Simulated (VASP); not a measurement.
Here is a VASP 6.6.1 calculation.

File INCAR:

```
ALGO = Normal ; EDIFF = 1E-7
ENCUT = 520 ; GGA = PS
ISIF = 2 ; ISMEAR = 0
LASPH = True ; LCHARG = False
LREAL = False ; LWAVE = False
NBANDS = 8 ; NELM = 60
PREC = Accurate ; SIGMA = 0.1
```

The input KPOINTS:

```
k-points
0
Gamma
  18 18 18
```

POSCAR

```
Al
1.0
    0.0000000000      2.0076963002      2.0076963002
    2.0076963002      0.0000000000      2.0076963002
    2.0076963002      2.0076963002      0.0000000000
Al
1
Direct
    0.0000000000      0.0000000000      0.0000000000
```

Potentials or basis: VASP PAW PBE potentials, release 64 (Al).

Command:

```bash
$ cat potpaw_PBE.64/Al/POTCAR > POTCAR
$ mpirun -np 1 vasp_std > vasp.out
```

Problem. What does it give for the pressure?

Solution. 0.0 GPa.

Problem. Estimate the band gap on the k mesh.

Solution. None (metal or under the smearing width).

Caveat: the PAW data sets were made with another functional, which shifts forces and pressure a little.

Time and hardware: the PBEsol single point behind this took 14 s (wall time) on one MPI rank of AMD EPYC 9R45 (Zen 5). The host was shared, so the time is rough.
